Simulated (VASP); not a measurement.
# Band-edge properties of AgI, part 2 of 3

The runs below take AgI at its given cell and follow the band edges through several levels. The start is a computed cell from the Materials Project.

VASP 6.6.1, plane waves and PAW; the level of theory is named at each step.

So far, least gap on mesh and path (eV): step 3 (bands on a dense mesh, LDA) 0.539; step 5 (bands with spin-orbit coupling, LDA, spin-orbit coupling) 0.288.

## (8) Bands on the mesh of the strain series

The unstrained gap is taken on the mesh of the strained cells, so that mesh errors cancel.

INCAR reads:

```
SYSTEM = AgI
PREC = Accurate
ENCUT = 400
EDIFF = 1E-06
NELM = 100
ISMEAR = 0
SIGMA = 0.02
LREAL = .FALSE.
ALGO = Normal
GGA = CA
NBANDS = 21
LASPH = .TRUE.
LORBIT = 11
LWAVE = .FALSE.
LCHARG = .FALSE.
KPAR = 4
ISIF = 2
```

POSCAR reads:

```
AgI
1.0
    0.0000000000      3.0845000000      3.0845000000
    3.0845000000      0.0000000000      3.0845000000
    3.0845000000      3.0845000000      0.0000000000
Ag I
1 1
Direct
    0.0000000000      0.0000000000      0.0000000000
    0.5000000000      0.5000000000      0.5000000000
```

KPOINTS reads:

```
Automatic mesh
0
Gamma
8 8 8
0 0 0
```

KPOINTS_OPT reads:

```
Line mode
16
Line-mode
Reciprocal
  0.00000000   0.00000000   0.00000000 GAMMA
  0.50000000   0.00000000   0.50000000 X

  0.50000000   0.00000000   0.50000000 X
  0.50000000   0.25000000   0.75000000 W

  0.50000000   0.25000000   0.75000000 W
  0.37500000   0.37500000   0.75000000 K

  0.37500000   0.37500000   0.75000000 K
  0.00000000   0.00000000   0.00000000 GAMMA

  0.00000000   0.00000000   0.00000000 GAMMA
  0.50000000   0.50000000   0.50000000 L

  0.50000000   0.50000000   0.50000000 L
  0.62500000   0.25000000   0.62500000 U

  0.62500000   0.25000000   0.62500000 U
  0.50000000   0.25000000   0.75000000 W

  0.50000000   0.25000000   0.75000000 W
  0.50000000   0.50000000   0.50000000 L

  0.50000000   0.50000000   0.50000000 L
  0.37500000   0.37500000   0.75000000 K

  0.62500000   0.25000000   0.62500000 U
  0.50000000   0.00000000   0.50000000 X
```

PAW data sets: Ag and I (LDA family, release 64).

The run is started by

```sh
$ mpirun -np 4 vasp_std
```

Wall time 10 s (4 MPI ranks of Intel Xeon 6975P-C (Granite Rapids), shared host); peak memory 0.62 GiB.

Numbers from this step:

```
SCF cycles                        : 11
bands                             : 21
irreducible k-points              : 29
free energy (TOTEN)               : -5.913 eV
Fermi energy                      : 4.437 eV
pressure                          : -5.318 GPa
least gap on mesh and path        : 0.5389 eV
least direct gap on mesh and path : 2.024 eV
valence top at k                  : 0.5, 0.5, 0.5
```

The electronic bands at the labelled points (eV, zero at the valence-band top; v1 is the highest filled band, c1 the lowest empty one):

| point | v4 | v3 | v2 | v1 | c1 | c2 | c3 | c4 |
| --- | --- | --- | --- | --- | --- | --- | --- | --- |
| Γ | -3.12 | -1.27 | -1.27 | -1.27 | 0.75 | 8.12 | 8.12 | 8.12 |
| 0.53 of the way | -3.10 | -1.87 | -1.67 | -1.67 | 2.48 | 6.01 | 6.16 | 8.10 |
| X | -2.84 | -2.69 | -2.33 | -2.33 | 0.54 | 5.56 | 9.01 | 9.63 |
| 0.47 of the way | -2.77 | -2.74 | -2.36 | -2.04 | 1.41 | 5.85 | 7.90 | 8.34 |
| W | -2.78 | -2.51 | -2.51 | -1.93 | 2.94 | 5.80 | 6.89 | 6.89 |
| 0.47 of the way | -2.86 | -2.57 | -2.40 | -1.65 | 2.50 | 5.97 | 6.83 | 7.47 |
| K | -2.87 | -2.58 | -2.38 | -1.25 | 1.96 | 5.94 | 7.71 | 7.82 |
| 0.47 of the way | -2.96 | -2.36 | -1.71 | -0.08 | 3.93 | 4.78 | 5.97 | 6.35 |
| Γ | -3.12 | -1.27 | -1.27 | -1.27 | 0.75 | 8.12 | 8.12 | 8.12 |
| 0.53 of the way | -3.01 | -2.57 | -0.52 | -0.52 | 2.96 | 5.84 | 6.37 | 6.37 |
| L | -2.92 | -2.59 | 0.00 | 0.00 | 3.25 | 5.27 | 5.27 | 5.66 |
| 0.53 of the way | -2.91 | -2.61 | -1.27 | -0.51 | 3.17 | 4.88 | 6.24 | 7.27 |
| U | -2.87 | -2.58 | -2.38 | -1.25 | 1.96 | 5.94 | 7.71 | 7.82 |
| 0.47 of the way | -2.86 | -2.57 | -2.39 | -1.58 | 2.40 | 5.98 | 6.93 | 7.55 |
| W | -2.78 | -2.51 | -2.51 | -1.93 | 2.94 | 5.80 | 6.89 | 6.89 |
| 0.47 of the way | -2.91 | -2.61 | -1.46 | -0.82 | 3.36 | 4.67 | 6.67 | 7.21 |
| L | -2.92 | -2.59 | 0.00 | 0.00 | 3.25 | 5.27 | 5.27 | 5.66 |
| 0.53 of the way | -2.91 | -2.61 | -1.27 | -0.51 | 3.17 | 4.88 | 6.24 | 7.27 |
| K | -2.87 | -2.58 | -2.38 | -1.25 | 1.96 | 5.94 | 7.71 | 7.82 |
| jump to U | -2.87 | -2.58 | -2.38 | -1.25 | 1.96 | 5.94 | 7.71 | 7.82 |
| 0.47 of the way | -2.85 | -2.76 | -2.36 | -1.89 | 1.07 | 5.73 | 8.57 | 8.86 |
| X | -2.84 | -2.69 | -2.33 | -2.33 | 0.54 | 5.56 | 9.01 | 9.63 |

Of the projections kept (Ag, I), the largest for each band there; the rest of the weight can lie on other orbitals:

| point | v4 | v3 | v2 | v1 | c1 | c2 | c3 | c4 |
| --- | --- | --- | --- | --- | --- | --- | --- | --- |
| Γ | Ag 1.00 | I 0.96 | I 0.96 | I 0.96 | Ag 0.64 | I 0.63 | I 0.63 | I 0.63 |
| X | Ag 1.00 | Ag 0.97 | I 0.92 | I 0.92 | Ag 0.87 | Ag 0.57 | I 0.78 | Ag 0.59 |
| W | Ag 0.97 | Ag 0.75 | Ag 0.75 | Ag 0.77 | Ag 0.57 | Ag 0.70 | I 0.77 | I 0.77 |
| K | Ag 1.00 | Ag 0.87 | Ag 0.85 | I 0.53 | Ag 0.71 | I 0.64 | Ag 0.56 | I 0.81 |
| Γ | Ag 1.00 | I 0.96 | I 0.96 | I 0.96 | Ag 0.64 | I 0.63 | I 0.63 | I 0.63 |
| L | Ag 1.00 | Ag 0.94 | I 0.57 | I 0.57 | Ag 0.51 | Ag 0.67 | Ag 0.67 | Ag 0.61 |

The value for the least gap on mesh and path stays at 0.539 eV, as in step 3 (changed since: k-mesh 8×8×8 and points per path segment 16).

## (9) Strained cell, atoms relaxed, strain hydrostatic -0.5 %

Strain can move atoms inside the cell where symmetry leaves them free, so a relaxation comes before the gap is read.

Edit INCAR of step 8 so:

```diff
@@ -10,3 +10,3 @@
 GGA = CA
-NBANDS = 21
+NBANDS = 15
 LASPH = .TRUE.
@@ -16,2 +16,5 @@
 KPAR = 4
+IBRION = 2
+NSW = 30
 ISIF = 2
+EDIFFG = -0.003
```

POSCAR reads:

```
AgI
1.0
    0.0000000000      3.0690775000      3.0690775000
    3.0690775000      0.0000000000      3.0690775000
    3.0690775000      3.0690775000      0.0000000000
Ag I
1 1
Direct
    0.0000000000      0.0000000000      0.0000000000
    0.5000000000      0.5000000000      0.5000000000
```

KPOINTS is that of step 8.

The run is started by

```sh
$ mpirun -np 4 vasp_std
```

Run time: 2.8 s. Hardware: 4 MPI ranks; peak memory 0.53 GiB.

The forces vanish from the start, and no atom moves.

Numbers from this step:

```yaml
scf_cycles: 12
bands: 15
free_energy_toten: -5.940 eV
fermi_energy: 4.649 eV
pressure: -4.933 GPa
valence_top_at_k: 0.5, 0, 0
gap_on_the_k_mesh: 0.5011 eV
least_direct_gap_on_the_k_mesh: 2.079 eV
```

## (10) Bands of the strained cell, strain hydrostatic -0.5 %

The gap is read at the strained, relaxed geometry.

Edit INCAR of step 9 so:

```diff
@@ -10,3 +10,3 @@
 GGA = CA
-NBANDS = 15
+NBANDS = 21
 LASPH = .TRUE.
@@ -16,5 +16,2 @@
 KPAR = 4
-IBRION = 2
-NSW = 30
 ISIF = 2
-EDIFFG = -0.003
```

POSCAR is that of step 9.

KPOINTS is that of step 9.

KPOINTS_OPT is that of step 8.

The run is started by

```sh
$ mpirun -np 4 vasp_std
```

Wall time 11 s (4 MPI ranks); peak memory 0.62 GiB; 41 s of CPU time.

Numbers from this step:

```yaml
scf_cycles: 11
bands: 21
fermi_energy: 4.707 eV
pressure: -4.923 GPa
least_gap_on_mesh_and_path: 0.5011 eV
least_direct_gap_on_mesh_and_path: 2.079 eV
valence_top_at_k: 0.5, 0.5, 0.5
```

Electronic bands along the path, in eV, zero at the valence-band top; v1 is the highest filled band, c1 the lowest empty one:

| point | v4 | v3 | v2 | v1 | c1 | c2 | c3 | c4 |
| --- | --- | --- | --- | --- | --- | --- | --- | --- |
| Γ | -3.18 | -1.31 | -1.31 | -1.31 | 0.76 | 8.12 | 8.12 | 8.12 |
| 0.53 of the way | -3.16 | -1.90 | -1.71 | -1.71 | 2.48 | 6.04 | 6.13 | 8.12 |
| X | -2.89 | -2.73 | -2.40 | -2.40 | 0.50 | 5.52 | 9.08 | 9.69 |
| 0.53 of the way | -2.82 | -2.77 | -2.43 | -2.06 | 1.62 | 5.92 | 7.57 | 8.20 |
| W | -2.82 | -2.57 | -2.57 | -1.98 | 2.96 | 5.80 | 6.89 | 6.89 |
| 0.47 of the way | -2.91 | -2.62 | -2.45 | -1.69 | 2.50 | 5.97 | 6.83 | 7.49 |
| K | -2.93 | -2.63 | -2.43 | -1.29 | 1.94 | 5.94 | 7.73 | 7.85 |
| 0.47 of the way | -3.01 | -2.41 | -1.75 | -0.08 | 3.97 | 4.77 | 5.95 | 6.34 |
| Γ | -3.18 | -1.31 | -1.31 | -1.31 | 0.76 | 8.12 | 8.12 | 8.12 |
| 0.53 of the way | -3.07 | -2.62 | -0.54 | -0.54 | 2.98 | 5.85 | 6.36 | 6.36 |
| L | -2.97 | -2.64 | 0.00 | 0.00 | 3.21 | 5.24 | 5.24 | 5.74 |
| 0.53 of the way | -2.96 | -2.66 | -1.31 | -0.53 | 3.15 | 4.89 | 6.23 | 7.30 |
| U | -2.93 | -2.63 | -2.43 | -1.29 | 1.94 | 5.94 | 7.73 | 7.85 |
| 0.53 of the way | -2.91 | -2.62 | -2.45 | -1.69 | 2.50 | 5.97 | 6.83 | 7.49 |
| W | -2.82 | -2.57 | -2.57 | -1.98 | 2.96 | 5.80 | 6.89 | 6.89 |
| 0.47 of the way | -2.96 | -2.66 | -1.49 | -0.85 | 3.37 | 4.65 | 6.67 | 7.24 |
| L | -2.97 | -2.64 | 0.00 | 0.00 | 3.21 | 5.24 | 5.24 | 5.74 |
| 0.47 of the way | -2.97 | -2.66 | -1.08 | -0.42 | 3.36 | 4.63 | 6.02 | 7.24 |
| K | -2.93 | -2.63 | -2.43 | -1.29 | 1.94 | 5.94 | 7.73 | 7.85 |
| jump to U | -2.93 | -2.63 | -2.43 | -1.29 | 1.94 | 5.94 | 7.73 | 7.85 |
| 0.53 of the way | -2.90 | -2.83 | -2.41 | -2.03 | 0.93 | 5.66 | 8.72 | 9.06 |
| X | -2.89 | -2.73 | -2.40 | -2.40 | 0.50 | 5.52 | 9.08 | 9.69 |

Of the projections kept (Ag, I), the largest for each band there; the rest of the weight can lie on other orbitals:

| point | v4 | v3 | v2 | v1 | c1 | c2 | c3 | c4 |
| --- | --- | --- | --- | --- | --- | --- | --- | --- |
| Γ | Ag 1.00 | I 0.96 | I 0.96 | I 0.96 | Ag 0.64 | I 0.62 | I 0.62 | I 0.62 |
| X | Ag 1.00 | Ag 0.97 | I 0.91 | I 0.91 | Ag 0.87 | Ag 0.58 | I 0.78 | Ag 0.59 |
| W | Ag 0.97 | Ag 0.76 | Ag 0.76 | Ag 0.77 | Ag 0.56 | Ag 0.70 | I 0.77 | I 0.77 |
| K | Ag 1.00 | Ag 0.88 | Ag 0.85 | I 0.52 | Ag 0.71 | I 0.64 | Ag 0.56 | I 0.82 |
| Γ | Ag 1.00 | I 0.96 | I 0.96 | I 0.96 | Ag 0.64 | I 0.62 | I 0.62 | I 0.62 |
| L | Ag 1.00 | Ag 0.94 | I 0.57 | I 0.57 | Ag 0.50 | Ag 0.66 | Ag 0.66 | Ag 0.61 |

Between step 8 and this run (strain hydrostatic -0.5 %) the value for the least gap on mesh and path moves from 0.539 eV to 0.501 eV.

## (11) Strained cell, atoms relaxed, strain hydrostatic 0.5 %

Edit INCAR of step 10 so:

```diff
@@ -10,3 +10,3 @@
 GGA = CA
-NBANDS = 21
+NBANDS = 15
 LASPH = .TRUE.
@@ -16,2 +16,5 @@
 KPAR = 4
+IBRION = 2
+NSW = 30
 ISIF = 2
+EDIFFG = -0.003
```

POSCAR reads:

```
AgI
1.0
    0.0000000000      3.0999225000      3.0999225000
    3.0999225000      0.0000000000      3.0999225000
    3.0999225000      3.0999225000      0.0000000000
Ag I
1 1
Direct
    0.0000000000      0.0000000000      0.0000000000
    0.5000000000      0.5000000000      0.5000000000
```

KPOINTS is that of step 10.

The run is started by

```sh
$ mpirun -np 4 vasp_std
```

It took 3.6 s on 4 MPI ranks; peak memory 0.57 GiB; 12 s of CPU time.

The forces vanish from the start, and no atom moves.

## (12) Bands of the strained cell, strain hydrostatic 0.5 %

Edit INCAR of step 11 so:

```diff
@@ -10,3 +10,3 @@
 GGA = CA
-NBANDS = 15
+NBANDS = 21
 LASPH = .TRUE.
@@ -16,5 +16,2 @@
 KPAR = 4
-IBRION = 2
-NSW = 30
 ISIF = 2
-EDIFFG = -0.003
```

POSCAR is that of step 11.

KPOINTS is that of step 11.

KPOINTS_OPT is that of step 10.

The run is started by

```sh
$ mpirun -np 4 vasp_std
```

It took 15 s on 4 MPI ranks; peak memory 0.64 GiB.

The run ends at a pressure of -5.67 GPa.

## (13) Strained cell, atoms relaxed, strain along x -0.5 %

Edit INCAR of step 12 so:

```diff
@@ -10,3 +10,3 @@
 GGA = CA
-NBANDS = 21
+NBANDS = 15
 LASPH = .TRUE.
@@ -16,2 +16,5 @@
 KPAR = 4
+IBRION = 2
+NSW = 30
 ISIF = 2
+EDIFFG = -0.003
```

POSCAR reads:

```
AgI
1.0
    0.0000000000      3.0845000000      3.0845000000
    3.0690775000      0.0000000000      3.0845000000
    3.0690775000      3.0845000000      0.0000000000
Ag I
1 1
Direct
    0.0000000000      0.0000000000      0.0000000000
    0.5000000000      0.5000000000      0.5000000000
```

KPOINTS is that of step 12.

The run is started by

```sh
$ mpirun -np 4 vasp_std
```

Wall time 4 s (4 MPI ranks); peak memory 0.6 GiB.

The run keeps the 16 symmetry operations of its start, so it cannot find a distortion of lower symmetry.

The forces vanish from the start, and no atom moves.

## (14) Bands of the strained cell, strain along x -0.5 %

Edit INCAR of step 13 so:

```diff
@@ -10,3 +10,3 @@
 GGA = CA
-NBANDS = 15
+NBANDS = 21
 LASPH = .TRUE.
@@ -16,5 +16,2 @@
 KPAR = 4
-IBRION = 2
-NSW = 30
 ISIF = 2
-EDIFFG = -0.003
```

POSCAR is that of step 13.

KPOINTS is that of step 13.

KPOINTS_OPT reads:

```
Line mode
16
Line-mode
Reciprocal
  0.00000000   0.00000000   0.00000000 GAMMA
  0.50000000   0.00000000   0.50000000 X

  0.50000000   0.00000000   0.50000000 X
  0.75251888   0.25251888   0.50000000 Y

  0.75251888   0.25251888   0.50000000 Y
  0.75251888   0.37625944   0.37625944 S

  0.75251888   0.37625944   0.37625944 S
  0.00000000   0.00000000   0.00000000 GAMMA

  0.00000000   0.00000000   0.00000000 GAMMA
  0.00000000  -0.50000000  -0.50000000 Z

  0.00000000  -0.50000000  -0.50000000 Z
  0.24748112  -0.37625944  -0.37625944 S1

  0.24748112  -0.37625944  -0.37625944 S1
  0.50000000   0.00000000   0.00000000 N

  0.50000000   0.00000000   0.00000000 N
  0.50000000  -0.25000000   0.25000000 P

  0.50000000  -0.25000000   0.25000000 P
  0.24748112  -0.50000000  -0.25251888 Y1

  0.24748112  -0.50000000  -0.25251888 Y1
  0.00000000  -0.50000000  -0.50000000 Z

  0.50000000   0.00000000   0.50000000 X
  0.50000000  -0.25000000   0.25000000 P
```

The run is started by

```sh
$ mpirun -np 4 vasp_std
```

The job ended after 14 s (4 MPI ranks; peak memory 0.75 GiB).

The electronic bands at the labelled points (eV, zero at the valence-band top; v1 is the highest filled band, c1 the lowest empty one):

| point | v4 | v3 | v2 | v1 | c1 | c2 | c3 | c4 |
| --- | --- | --- | --- | --- | --- | --- | --- | --- |
| Γ | -3.15 | -1.31 | -1.29 | -1.29 | 0.74 | 8.10 | 8.10 | 8.12 |
| 0.53 of the way | -3.14 | -1.90 | -1.71 | -1.69 | 2.45 | 5.99 | 6.14 | 8.07 |
| X | -2.87 | -2.71 | -2.38 | -2.35 | 0.52 | 5.54 | 9.00 | 9.59 |
| 0.47 of the way | -2.80 | -2.78 | -2.40 | -2.06 | 1.41 | 5.85 | 7.83 | 8.31 |
| Y | -2.80 | -2.56 | -2.54 | -1.96 | 2.91 | 5.78 | 6.83 | 6.92 |
| 0.47 of the way | -2.89 | -2.61 | -2.43 | -1.69 | 2.43 | 5.97 | 6.81 | 7.51 |
| S | -2.91 | -2.62 | -2.41 | -1.31 | 1.90 | 5.91 | 7.72 | 7.86 |
| 0.53 of the way | -3.01 | -2.36 | -1.64 | -0.20 | 3.50 | 5.22 | 6.13 | 6.38 |
| Γ | -3.15 | -1.31 | -1.29 | -1.29 | 0.74 | 8.10 | 8.10 | 8.12 |
| 0.53 of the way | -3.13 | -1.90 | -1.69 | -1.69 | 2.50 | 6.02 | 6.13 | 8.06 |
| Z | -2.87 | -2.71 | -2.38 | -2.38 | 0.50 | 5.52 | 9.05 | 9.62 |
| 0.47 of the way | -2.88 | -2.82 | -2.39 | -2.02 | 0.92 | 5.65 | 8.70 | 9.01 |
| S1 | -2.91 | -2.62 | -2.41 | -1.31 | 1.90 | 5.91 | 7.72 | 7.86 |
| 0.47 of the way | -2.94 | -2.64 | -1.30 | -0.56 | 3.12 | 4.88 | 6.22 | 7.29 |
| N | -2.95 | -2.62 | -0.03 | 0.00 | 3.22 | 5.23 | 5.26 | 5.67 |
| 0.47 of the way | -2.94 | -2.64 | -1.26 | -0.66 | 3.53 | 4.45 | 6.37 | 7.20 |
| P | -2.81 | -2.53 | -2.53 | -1.96 | 2.98 | 5.81 | 6.87 | 6.87 |
| 0.47 of the way | -2.91 | -2.61 | -2.41 | -1.27 | 1.97 | 5.94 | 7.67 | 7.79 |
| Y1 | -2.80 | -2.56 | -2.54 | -1.96 | 2.91 | 5.78 | 6.83 | 6.92 |
| 0.53 of the way | -2.80 | -2.78 | -2.40 | -2.08 | 1.36 | 5.81 | 7.91 | 8.37 |
| Z | -2.87 | -2.71 | -2.38 | -2.38 | 0.50 | 5.52 | 9.05 | 9.62 |
| jump to X | -2.87 | -2.71 | -2.38 | -2.35 | 0.52 | 5.54 | 9.00 | 9.59 |
| 0.47 of the way | -2.80 | -2.77 | -2.37 | -2.07 | 1.41 | 5.83 | 7.95 | 8.33 |
| P | -2.81 | -2.53 | -2.53 | -1.96 | 2.98 | 5.81 | 6.87 | 6.87 |

Of the projections kept (Ag, I), the largest for each band there; the rest of the weight can lie on other orbitals:

| point | v4 | v3 | v2 | v1 | c1 | c2 | c3 | c4 |
| --- | --- | --- | --- | --- | --- | --- | --- | --- |
| Γ | Ag 1.00 | I 0.96 | I 0.96 | I 0.96 | Ag 0.64 | I 0.62 | I 0.62 | I 0.63 |
| X | Ag 1.00 | Ag 0.97 | I 0.91 | I 0.92 | Ag 0.87 | Ag 0.57 | I 0.78 | Ag 0.60 |
| Y | Ag 0.97 | Ag 0.76 | Ag 0.75 | Ag 0.77 | Ag 0.57 | Ag 0.70 | I 0.77 | I 0.77 |
| S | Ag 1.00 | Ag 0.88 | Ag 0.85 | I 0.53 | Ag 0.72 | I 0.64 | Ag 0.56 | I 0.82 |
| Γ | Ag 1.00 | I 0.96 | I 0.96 | I 0.96 | Ag 0.64 | I 0.62 | I 0.62 | I 0.63 |
| Z | Ag 1.00 | Ag 0.97 | I 0.91 | I 0.91 | Ag 0.87 | Ag 0.57 | I 0.78 | Ag 0.59 |

Between step 8 and this run (strain along x -0.5 %) the value for the least gap on mesh and path moves from 0.539 eV to 0.503 eV.

## (15) Strained cell, atoms relaxed, strain along x 0.5 %

Edit INCAR of step 14 so:

```diff
@@ -10,3 +10,3 @@
 GGA = CA
-NBANDS = 21
+NBANDS = 15
 LASPH = .TRUE.
@@ -16,2 +16,5 @@
 KPAR = 4
+IBRION = 2
+NSW = 30
 ISIF = 2
+EDIFFG = -0.003
```

POSCAR reads:

```
AgI
1.0
    0.0000000000      3.0845000000      3.0845000000
    3.0999225000      0.0000000000      3.0845000000
    3.0999225000      3.0845000000      0.0000000000
Ag I
1 1
Direct
    0.0000000000      0.0000000000      0.0000000000
    0.5000000000      0.5000000000      0.5000000000
```

KPOINTS is that of step 14.

The run is started by

```sh
$ mpirun -np 4 vasp_std
```

Elapsed: 4.4 s, on 4 MPI ranks; peak memory 0.63 GiB; 15 s of CPU time.

The forces vanish from the start, and no atom moves.

## (16) Bands of the strained cell, strain along x 0.5 %

Edit INCAR of step 15 so:

```diff
@@ -10,3 +10,3 @@
 GGA = CA
-NBANDS = 15
+NBANDS = 21
 LASPH = .TRUE.
@@ -16,5 +16,2 @@
 KPAR = 4
-IBRION = 2
-NSW = 30
 ISIF = 2
-EDIFFG = -0.003
```

POSCAR is that of step 15.

KPOINTS is that of step 15.

KPOINTS_OPT reads:

```
Line mode
16
Line-mode
Reciprocal
  0.00000000   0.00000000   0.00000000 GAMMA
  0.50000000   0.00000000   0.50000000 X

  0.50000000   0.00000000   0.50000000 X
  0.25248137  -0.24751863   0.50000000 Y

  0.25248137  -0.24751863   0.50000000 Y
  0.00000000  -0.37375931   0.37375931 S

  0.00000000  -0.37375931   0.37375931 S
  0.00000000   0.00000000   0.00000000 GAMMA

  0.00000000   0.00000000   0.00000000 GAMMA
  0.00000000   0.50000000   0.50000000 Z

  0.00000000   0.50000000   0.50000000 Z
  0.00000000   0.37375931   0.62624069 S1

  0.00000000   0.37375931   0.62624069 S1
  0.00000000   0.00000000   0.50000000 N

  0.00000000   0.00000000   0.50000000 N
  0.50000000   0.25000000   0.75000000 P

  0.50000000   0.25000000   0.75000000 P
  0.25248137   0.50000000   0.75248137 Y1

  0.25248137   0.50000000   0.75248137 Y1
  0.00000000   0.50000000   0.50000000 Z

  0.50000000   0.00000000   0.50000000 X
  0.50000000   0.25000000   0.75000000 P
```

The run is started by

```sh
$ mpirun -np 4 vasp_std
```

Elapsed: 14 s, on 4 MPI ranks; peak memory 0.77 GiB.

The electronic bands at the labelled points (eV, zero at the valence-band top; v1 is the highest filled band, c1 the lowest empty one):

| point | v4 | v3 | v2 | v1 | c1 | c2 | c3 | c4 |
| --- | --- | --- | --- | --- | --- | --- | --- | --- |
| Γ | -3.11 | -1.28 | -1.28 | -1.26 | 0.73 | 8.10 | 8.12 | 8.12 |
| 0.53 of the way | -3.10 | -1.87 | -1.68 | -1.65 | 2.48 | 5.99 | 6.15 | 8.04 |
| X | -2.84 | -2.69 | -2.35 | -2.31 | 0.53 | 5.55 | 8.98 | 9.53 |
| 0.47 of the way | -2.77 | -2.74 | -2.33 | -2.04 | 1.39 | 5.83 | 7.94 | 8.33 |
| Y | -2.78 | -2.51 | -2.49 | -1.93 | 2.94 | 5.80 | 6.83 | 6.92 |
| 0.47 of the way | -2.85 | -2.55 | -2.40 | -1.63 | 2.53 | 5.95 | 6.83 | 7.41 |
| S | -2.87 | -2.57 | -2.37 | -1.23 | 1.99 | 5.94 | 7.67 | 7.75 |
| 0.47 of the way | -2.95 | -2.36 | -1.69 | -0.08 | 3.90 | 4.81 | 5.97 | 6.32 |
| Γ | -3.11 | -1.28 | -1.28 | -1.26 | 0.73 | 8.10 | 8.12 | 8.12 |
| 0.47 of the way | -3.11 | -1.82 | -1.57 | -1.57 | 2.74 | 5.61 | 6.36 | 7.95 |
| Z | -2.84 | -2.69 | -2.32 | -2.32 | 0.55 | 5.57 | 8.94 | 9.61 |
| 0.47 of the way | -2.84 | -2.77 | -2.35 | -1.96 | 0.98 | 5.71 | 8.60 | 8.99 |
| S1 | -2.87 | -2.57 | -2.37 | -1.23 | 1.99 | 5.94 | 7.67 | 7.75 |
| 0.53 of the way | -2.91 | -2.60 | -1.07 | -0.40 | 3.39 | 4.61 | 6.03 | 7.14 |
| N | -2.91 | -2.59 | -0.03 | 0.00 | 3.25 | 5.25 | 5.29 | 5.62 |
| 0.53 of the way | -2.90 | -2.61 | -1.46 | -0.83 | 3.31 | 4.65 | 6.67 | 7.21 |
| P | -2.77 | -2.52 | -2.52 | -1.93 | 2.88 | 5.77 | 6.88 | 6.88 |
| 0.53 of the way | -2.87 | -2.58 | -2.37 | -1.28 | 1.94 | 5.93 | 7.67 | 7.81 |
| Y1 | -2.78 | -2.51 | -2.49 | -1.93 | 2.94 | 5.80 | 6.83 | 6.92 |
| 0.47 of the way | -2.77 | -2.71 | -2.35 | -2.00 | 1.67 | 5.96 | 7.50 | 8.10 |
| Z | -2.84 | -2.69 | -2.32 | -2.32 | 0.55 | 5.57 | 8.94 | 9.61 |
| jump to X | -2.84 | -2.69 | -2.35 | -2.31 | 0.53 | 5.55 | 8.98 | 9.53 |
| 0.47 of the way | -2.77 | -2.75 | -2.37 | -2.03 | 1.39 | 5.84 | 7.82 | 8.31 |
| P | -2.77 | -2.52 | -2.52 | -1.93 | 2.88 | 5.77 | 6.88 | 6.88 |

Of the projections kept (Ag, I), the largest for each band there; the rest of the weight can lie on other orbitals:

| point | v4 | v3 | v2 | v1 | c1 | c2 | c3 | c4 |
| --- | --- | --- | --- | --- | --- | --- | --- | --- |
| Γ | Ag 1.00 | I 0.96 | I 0.96 | I 0.96 | Ag 0.65 | I 0.62 | I 0.63 | I 0.63 |
| X | Ag 1.00 | Ag 0.97 | I 0.91 | I 0.92 | Ag 0.87 | Ag 0.57 | I 0.78 | Ag 0.60 |
| Y | Ag 0.98 | Ag 0.75 | Ag 0.74 | Ag 0.77 | Ag 0.57 | Ag 0.70 | I 0.77 | I 0.77 |
| S | Ag 1.00 | Ag 0.87 | Ag 0.85 | I 0.53 | Ag 0.71 | I 0.64 | Ag 0.56 | I 0.81 |
| Γ | Ag 1.00 | I 0.96 | I 0.96 | I 0.96 | Ag 0.65 | I 0.62 | I 0.63 | I 0.63 |
| Z | Ag 1.00 | Ag 0.97 | I 0.92 | I 0.92 | Ag 0.87 | Ag 0.57 | I 0.77 | Ag 0.60 |

Between step 8 and this run (strain along x 0.5 %) the value for the least gap on mesh and path moves from 0.539 eV to 0.533 eV.

[end of part 2 of 3]

[Lines on the potential files, build, host, timing and source positions are cut from VASP's logs without a mark.]

[Logs are printed without paths, hosts, clocks, repeated set-up lines and the standing remarks that a program may print on its own settings, such as how far it seeks lower states.]

[Hosts, paths, dates, database ids (printed as entryN), source tags and the programs' standing remarks are cut or masked in the printed files.]

[In band tables of VASP the shares of atoms and orbitals are scaled to a sum of 1 inside the atoms' spheres.]
